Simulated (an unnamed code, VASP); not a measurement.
# One calculation of YSi2, two programs

POSCAR

```
YSi2
1.0
    3.8300011707      0.0000000000      0.0000000000
   -1.9150005853      3.3168783103      0.0000000000
    0.0000000000      0.0000000000      4.1400000000
Y Si
1 2
Direct
    0.0000000000      0.0000000000      0.0000000000
    0.3333333333      0.6666666667      0.5000000000
    0.6666666667      0.3333333333      0.5000000000
```

File INCAR.step1:

```
SYSTEM = YSi2
ALGO = Normal
EDIFF = 1E-4
ENCUT = 600
GGA = PE
ISMEAR = 0
LASPH = .True.
LCHARG = .False.
LREAL = .False.
LWAVE = .True.
NELM = 100
PREC = Accurate
SIGMA = 0.1
```

Contents of INCAR.step2:

```
SYSTEM = YSi2
ALGO = Normal
EDIFF = 1E-6
EDIFFG = -0.05
ENCUT = 600
IBRION = 2
ISIF = 3
ISMEAR = 0
ISTART = 1
LASPH = .True.
LCHARG = .False.
LMIXTAU = .True.
LREAL = .False.
LWAVE = .False.
METAGGA = R2SCAN
NELM = 100
NSW = 100
PREC = Accurate
SIGMA = 0.1
```

KPOINTS

```
k-points
0
Gamma
  6 6 6
  0 0 0
```

Input for the unnamed code:

```yaml
crystal:
  lattice:
    - [3.8300011707, 0.0, 0.0]
    - [-1.9150005853, 3.3168783103, 0.0]
    - [0.0, 0.0, 4.14]
  atoms:
    - { symbol: "Y", position: [0.0, 0.0, 0.0] }
    - { symbol: Si, position: [0.3333333333, 0.6666666667, 0.5] }
    - { symbol: Si, position: [0.6666666667, 0.3333333333, 0.5] }
basis:
  ecutwfc: 500
kpoints:
  mp_grid: { grid: [6, 6, 6] }
hamiltonian:
  xc: r2scan
scf:
  occupations: { method: gaussian, width: 0.1 }
output:
  forces: true
  stress: true
  eigenvalues: true
relax:
  adjacent_minimum: "off"
  f_tol: 0.05
  max_steps: 80
  cell: { stress_tol: 0.5 }
```

Alike in both runs: task relaxation of cell and atoms; functional r2SCAN; k mesh 6 × 6 × 6; occupations gaussian, width 0.1 eV; no spin polarisation.

|  | VASP | unnamed code |
| --- | --- | --- |
| version | VASP 6.6.1 | unnamed code |
| potentials or method | VASP PAW PBE potentials, release 64 (Y_sv, Si), cutoff 600 eV | scalar-relativistic, plane waves, PAW |
| valence electrons in the cell | 19 | 19 |

The unnamed code gave:

```
gap on the k mesh at the Fermi level, each at its own relaxed structure (eV) : none
relaxed volume (Å³/atom)                                                     : 19.08
relaxed cell length with the largest relative difference (Å)                 : 4.045
```

Problem. Estimate VASP's values.

Solution. gap on the k mesh at the Fermi level, each at its own relaxed structure (eV): none; relaxed volume (Å³/atom): 19.08; relaxed cell length with the largest relative difference (Å): 4.060.

VASP's potentials were made for PBE, not for r2SCAN. A gap of «none» marks a metal or a gap that the smearing closes.
